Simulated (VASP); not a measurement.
# SrTl (Pm-3m) in VASP: single point with PBEsol

Aim: the single point of SrTl with PBEsol.

Everything below comes from runs of VASP 6.6.1. Logs are shortened: lines on timing, memory, paths and dates and some standing lists are left out, and cuts for length are marked.

**1. The cell of the first run**

The structure is cubic, space group Pm-3m (No. 221). Conventional cell: a = 4.050 Å, b = 4.050 Å, c = 4.050 Å, α = 90.00°, β = 90.00°, γ = 90.00°. Within 4.6 Å of Sr (site symmetry m-3m) lie 8 Tl at 3.51 Å and 6 Sr at 4.05 Å. Tl (site symmetry m-3m) has 8 Sr at 3.51 Å and 6 Tl at 4.05 Å within 4.6 Å.

**2. Single point, PBEsol**

The input, POSCAR:

```
SrTl
1.0
    4.0501140000      0.0000000000      0.0000000000
    0.0000000000      4.0501140000      0.0000000000
    0.0000000000      0.0000000000      4.0501140000
Sr Tl
1 1
Direct
    0.0000000000      0.0000000000      0.0000000000
    0.5000000000      0.5000000000      0.5000000000
```

The input, INCAR.step1:

```
PREC     = Accurate       # precision mode
ENCUT    = 520            # plane-wave cutoff, eV
EDIFF    = 1E-6           # SCF threshold, eV
ISMEAR   = -1             # smearing method
SIGMA    = 0.129          # smearing width, eV
LREAL    = False          # projectors in reciprocal space
LASPH    = True           # aspherical terms in the spheres
NELM     = 60             # most SCF steps
ALGO     = Normal         # electronic algorithm
ISIF     = 2              # what is computed and relaxed
LWAVE    = False          # write WAVECAR
LCHARG   = True           # write CHGCAR
GGA      = PS             # functional
NBANDS   = 18             # bands
```

The input, KPOINTS.step1:

```
regular mesh
0
Gamma
  8 8 8
```

The input, INCAR.step2:

```
PREC     = Accurate       # precision mode
ENCUT    = 520            # plane-wave cutoff, eV
EDIFF    = 1E-6           # SCF threshold, eV
ISMEAR   = -5             # smearing method
SIGMA    = 0.129          # smearing width, eV
LREAL    = False          # projectors in reciprocal space
LASPH    = True           # aspherical terms in the spheres
NELM     = 60             # most SCF steps
ALGO     = Normal         # electronic algorithm
ISIF     = 2              # what is computed and relaxed
LWAVE    = False          # write WAVECAR
LCHARG   = False          # write CHGCAR
GGA      = PS             # functional
LORBIT   = 11             # projections on sites
NEDOS    = 2001           # points of the DOS
ICHARG   = 11             # starting density
```

The input, KPOINTS.step2:

```
regular mesh
0
Gamma
  12 12 12
```

Potentials or basis: VASP PAW PBE potentials, release 64 (Sr_sv, Tl_d).

Started as:

```bash
cat potpaw_PBE.64/Sr_sv/POTCAR potpaw_PBE.64/Tl_d/POTCAR > POTCAR
cp INCAR.step1 INCAR
cp KPOINTS.step1 KPOINTS
mpirun -np 1 vasp_std > vasp.out
cp INCAR.step2 INCAR
cp KPOINTS.step2 KPOINTS
mpirun -np 1 vasp_std > vasp.out
```

OUTCAR:

```text
PREC = Accurate
   ENCUT = 520
   EDIFF = 1E-6
   ISMEAR = -5
   LREAL = False
   LASPH = True
   NELM = 60
   ISIF = 2
   GGA = PS
   LORBIT = 11
   ICHARG = 11

 ion  position               nearest neighbor table
   1  0.000  0.000  0.000-   2 3.51   2 3.51   2 3.51   2 3.51   2 3.51   2 3.51   2 3.51   2 3.51

   2  0.500  0.500  0.500-   1 3.51   1 3.51   1 3.51   1 3.51   1 3.51   1 3.51   1 3.51   1 3.51

  LATTYP: Found a simple cubic cell.
 ALAT       =     4.0501140000

  Lattice vectors:

 A1 = (   4.0501140000,   0.0000000000,   0.0000000000)
 A2 = (   0.0000000000,   4.0501140000,   0.0000000000)
 A3 = (   0.0000000000,   0.0000000000,   4.0501140000)

Analysis of symmetry for initial positions (statically):
=====================================================================
 Subroutine PRICEL returns:
 Original cell was already a primitive cell.

 Routine SETGRP: Setting up the symmetry group for a
 simple cubic supercell.

 Subroutine GETGRP returns: Found 48 space group operations
 (whereof 48 operations were pure point group operations)
 out of a pool of 48 trial point group operations.

The static configuration has the point symmetry O_h .

Analysis of symmetry for dynamics (positions and initial velocities):
=====================================================================
 Subroutine PRICEL returns:
 Original cell was already a primitive cell.

 Routine SETGRP: Setting up the symmetry group for a
 simple cubic supercell.

 Subroutine GETGRP returns: Found 48 space group operations
 (whereof 48 operations were pure point group operations)
 out of a pool of 48 trial point group operations.

The dynamic configuration has the point symmetry O_h .

 Subroutine INISYM returns: Found 48 space group operations
 (whereof 48 operations are pure point group operations),
 and found     1 'primitive' translations

----------------------------------------------------------------------------------------

                                     Primitive cell

  volume of cell :      66.4357

  direct lattice vectors                    reciprocal lattice vectors
     4.050114000  0.000000000  0.000000000     0.246906630  0.000000000  0.000000000
     0.000000000  4.050114000  0.000000000     0.000000000  0.246906630  0.000000000
     0.000000000  0.000000000  4.050114000     0.000000000  0.000000000  0.246906630

  length of vectors
     4.050114000  4.050114000  4.050114000     0.246906630  0.246906630  0.246906630

  position of ions in fractional coordinates (direct lattice)
     0.000000000  0.000000000  0.000000000
     0.500000000  0.500000000  0.500000000

  ion indices of the primitive-cell ions
   primitive index   ion index
                 1           1
                 2           2

----------------------------------------------------------------------------------------

 KPOINTS: regular mesh

Automatic generation of k-mesh.
 Grid dimensions read from file:
 generate k-points for:   12   12   12

 Generating k-lattice:

  Cartesian coordinates                     Fractional coordinates (reciprocal lattice)
     0.020575553  0.000000000  0.000000000     0.083333333  0.000000000  0.000000000
     0.000000000  0.020575553  0.000000000     0.000000000  0.083333333  0.000000000
     0.000000000  0.000000000  0.020575553     0.000000000  0.000000000  0.083333333

  Length of vectors
     0.020575553  0.020575553  0.020575553

  Shift w.r.t. Gamma in fractional coordinates (k-lattice)
     0.000000000  0.000000000  0.000000000

 TETIRR: Found    854 inequivalent tetrahedra from    10368

 Subroutine IBZKPT returns following result:
 ===========================================

 Found     84 irreducible k-points:

 Following reciprocal coordinates:
            Coordinates               Weight
  0.000000  0.000000  0.000000      1.000000
  0.083333  0.000000  0.000000      6.000000
  0.166667  0.000000  0.000000      6.000000
  0.250000  0.000000  0.000000      6.000000
  0.333333  0.000000  0.000000      6.000000
  0.416667  0.000000  0.000000      6.000000
[... 16 lines left out ...]
  0.333333  0.333333  0.000000     12.000000
  0.416667  0.333333  0.000000     24.000000
 [... further k-points ...]
   k-points           NKPTS =     84   k-points in BZ     NKDIM =     84   number of bands    NBANDS=     15
   number of dos      NEDOS =   2001   number of ions     NIONS =      2
   total plane-waves  NPLWV =  27000
   dimension x,y,z NGX =    30 NGY =   30 NGZ =   30
   dimension x,y,z NGXF=    60 NGYF=   60 NGZF=   60
   ions per type =               1   1
   NGX,Y,Z   is equivalent  to a cutoff of  12.31, 12.31, 12.31 a.u.
   NGXF,Y,Z  is equivalent  to a cutoff of  24.63, 24.63, 24.63 a.u.
 SYSTEM =  unknown system
   PREC   = accura    normal or accurate (medium, high low for compatibility)
   ISTART =      0    job   : 0-new  1-cont  2-samecut
   ICHARG =     11    charge: 1-file 2-atom 10-const
   ISPIN  =      1    spin polarized calculation?
   LNONCOLLINEAR =      F non collinear calculations
   LSORBIT =      F    spin-orbit coupling
   LASPH  =      T    aspherical Exc in radial PAW
   ENCUT  =  520.0 eV  38.22 Ry    6.18 a.u.   7.53  7.53  7.53*2*pi/ulx,y,z
   NELM   =     60;   NELMIN=  2; NELMDL=  0     # of ELM steps
   EDIFF  = 0.1E-05   stopping-criterion for ELM
   LREAL  =      F    real-space projection
   EDIFFG = 0.1E-04   stopping-criterion for IOM
   NSW    =      0    number of steps for IOM
   IBRION =     -1    ionic relax: 0-MD 1-quasi-New 2-CG
   NFREE  =      0    steps in history (QN), initial steepest desc. (CG)
   ISIF   =      2    stress and relaxation
   ISYM   =      2    0-nonsym 1-usesym 2-fastsym
   POTIM  = 0.5000    time-step for ionic-motion
   TEBEG  =    0.0;   TEEND  =   0.0 temperature during run
   PSTRESS=    0.0 pullay stress
   NELECT =      23.0000    total number of electrons
   NUPDOWN=      -1.0000    fix difference up-down
   EMIN   =  10.00;   EMAX   =-10.00  energy-range for DOS
   EFERMI =   0.00;   METHOD = LEGACY
   ISMEAR =    -5;   SIGMA  =   0.13  broadening in eV -4-tet -1-fermi 0-gaus
   EFERMI_NEDOS =   21; number of points for ismear=-14 and -15
   IALGO  =     38    algorithm
   IMIX   =      4    mixing-type and parameters
     AMIX     =   0.40;   BMIX     =  1.00
     AMIX_MAG =   1.60;   BMIX_MAG =  1.00
  volume/ion in A,a.u.               =      33.22       224.17
  Fermi-wavevector in a.u.,A,eV,Ry     =   1.149521  2.172279 17.978715  1.321398
  Thomas-Fermi vector in A             =   2.286190
   LORBIT       =     11    0 simple, 1 ext, 2 COOP (PROOUT), +10 PAW based schemes
   GGA     = PS    functional components
   LHFCALC =     F    Hartree Fock is set to
   AEXX    =    0.0000 exact exchange contribution
   IVDW    =     0    specifies the selected vdW correction
   LEPSILON=     F    determine dielectric tensor
   LRPA    =     F    only Hartree local field effects (RPA)
 non-spin polarized calculation
 Fermi weights with tetrahedron method with Bloechl corrections
  energy-cutoff  :      520.00
  volume of cell :       66.44
 maximum number of plane-waves:      1811

 number of electron      23.0000002 magnetization

 Free energy of the ion-electron system (eV)
  ---------------------------------------------------
  ext. energy  EPLUGINS =         0.00000000
  ---------------------------------------------------
  free energy    TOTEN  =        -5.41041414 eV

  energy without entropy =       -5.41041414  energy(sigma->0) =       -5.41041414

 E-fermi :   4.2244     XC(G=0):  -9.3936

 val. band max:        4.3425472282   @ k =   0.1667   0.1667   0.0833
 cond. band min:       4.1544699013   @ k =   0.2500   0.2500   0.2500
 fundamental gap:     -0.1880773269
 Fermi energy:         4.2244333371

 k-point     1 :       0.0000    0.0000    0.0000
  band No.  band energies     occupation
      1     -31.5135      2.00000
      2     -13.4835      2.00000
      3     -13.4835      2.00000
      4     -13.4835      2.00000
      5      -7.1864      2.00000
      6      -7.1864      2.00000
      7      -7.0681      2.00000
      8      -7.0681      2.00000
      9      -7.0681      2.00000
     10      -3.6378      2.00000
     11       5.4564      0.00000
     12       5.4564      0.00000
     13       7.0720      0.00000
     14       7.0720      0.00000
     15       7.0720      0.00000

 k-point     2 :       0.0833    0.0000    0.0000
  band No.  band energies     occupation
      1     -31.5128      2.00000
      2     -13.4989      2.00000
      3     -13.4827      2.00000
      4     -13.4827      2.00000
      5      -7.1853      2.00000
      6      -7.1761      2.00000
      7      -7.0697      2.00000
      8      -7.0697      2.00000
      9      -7.0676      2.00000
     10      -3.5688      2.00000
     11       5.1652      0.00000
     12       5.4778      0.00000
     13       6.7988      0.00000
     14       6.9445      0.00000
     15       6.9445      0.00000

 k-point     3 :       0.1667    0.0000    0.0000
  band No.  band energies     occupation
      1     -31.5108      2.00000
      2     -13.5406      2.00000
      3     -13.4803      2.00000
      4     -13.4803      2.00000
      5      -7.1823      2.00000
      6      -7.1481      2.00000
      7      -7.0738      2.00000
      8      -7.0738      2.00000
      9      -7.0660      2.00000
     10      -3.3676      2.00000
     11       4.2867      0.70441
     12       5.5387      0.00000
     13       6.6538      0.00000
     14       6.6538      0.00000
     15       6.9044      0.00000
[... 343 lines left out ...]
 k-point    23 :       0.3333    0.3333    0.0000
  band No.  band energies     occupation
      1     -31.4978      2.00000
      2     -13.6289      2.00000
      3     -13.6162      2.00000
      4     -13.4572      2.00000
      5      -7.1451      2.00000
      6      -7.1245      2.00000
      7      -7.1066      2.00000
      8      -7.0929      2.00000
      9      -7.0068      2.00000
     10      -2.1111      2.00000
     11       2.9256      2.00000
     12       3.7353      2.11103
     13       6.2042      0.00000
     14       6.7691      0.00000
     15       8.1784      0.00000

 k-point    24 :       0.4167    0.3333    0.0000
  band No.  band energies     occupation
      1     -31.4959      2.00000
      2     -13.6582      2.00000
      3     -13.6151      2.00000
      4     -13.4532      2.00000
      5      -7.1588      2.00000
      6      -7.1197      2.00000
      7      -7.1110      2.00000
      8      -7.1013      2.00000
      9      -6.9839      2.00000
     10      -1.9346      2.00000
     11       2.7154      2.00000
     12       3.8146      2.08547
     13       5.9723      0.00000
     14       6.9346      0.00000
     15       8.1415      0.00000

 [... further k-points ...]

------------------------ aborting loop because EDIFF is reached ----------------------------------------

  FORCE on cell =-STRESS in cart. coord.  units (eV):
  Direction    XX          YY          ZZ          XY          YZ          ZX
  --------------------------------------------------------------------------------------
  -------------------------------------------------------------------------------------
  Total       -0.3179617     -0.3179617     -0.3179617      0.0000000      0.0000000     -0.0000000
  in kB       -7.6680276     -7.6680276     -7.6680276      0.0000000      0.0000000     -0.0000000
  external PRESSURE =      -7.6680276 kB  Pullay stress =       0.0000000 kB

 VOLUME and BASIS-vectors are now :
 -----------------------------------------------------------------------------
  energy-cutoff  :      520.00
  volume of cell :       66.44
      direct lattice vectors                 reciprocal lattice vectors
     4.050114000  0.000000000  0.000000000     0.246906630  0.000000000  0.000000000
     0.000000000  4.050114000  0.000000000     0.000000000  0.246906630  0.000000000
     0.000000000  0.000000000  4.050114000     0.000000000  0.000000000  0.246906630

 POSITION                                       TOTAL-FORCE (eV/Angst)
 -----------------------------------------------------------------------------------
      0.00000      0.00000      0.00000         0.000000      0.000000      0.000000
      2.02506      2.02506      2.02506         0.000000      0.000000      0.000000
 -----------------------------------------------------------------------------------
    total drift:                                0.000000      0.000000      0.000000

  FREE ENERGIE OF THE ION-ELECTRON SYSTEM (eV)
  ---------------------------------------------------
  free  energy   TOTEN  =        -5.4104141444 eV

  energy  without entropy=       -5.4104141444  energy(sigma->0) =       -5.41041414

 total charge

# of ion       s       p       d       tot
------------------------------------------
    1        2.035   5.723   0.199   7.957
    2        1.109   0.561   9.597  11.267
--------------------------------------------------
tot          3.144   6.283   9.796  19.224
```

Run time: 47 s. Hardware: 1 thread of Intel Xeon Platinum 8488C (Sapphire Rapids), shared host; peak memory 0.23 GiB.

Results:

- Valence electrons inside the program's atomic spheres: Sr 7.96; Tl 11.27

Caveat: the PAW data sets were made with another functional, which shifts forces and pressure a little; spin-orbit coupling is left out, which moves the levels of the heavy elements.
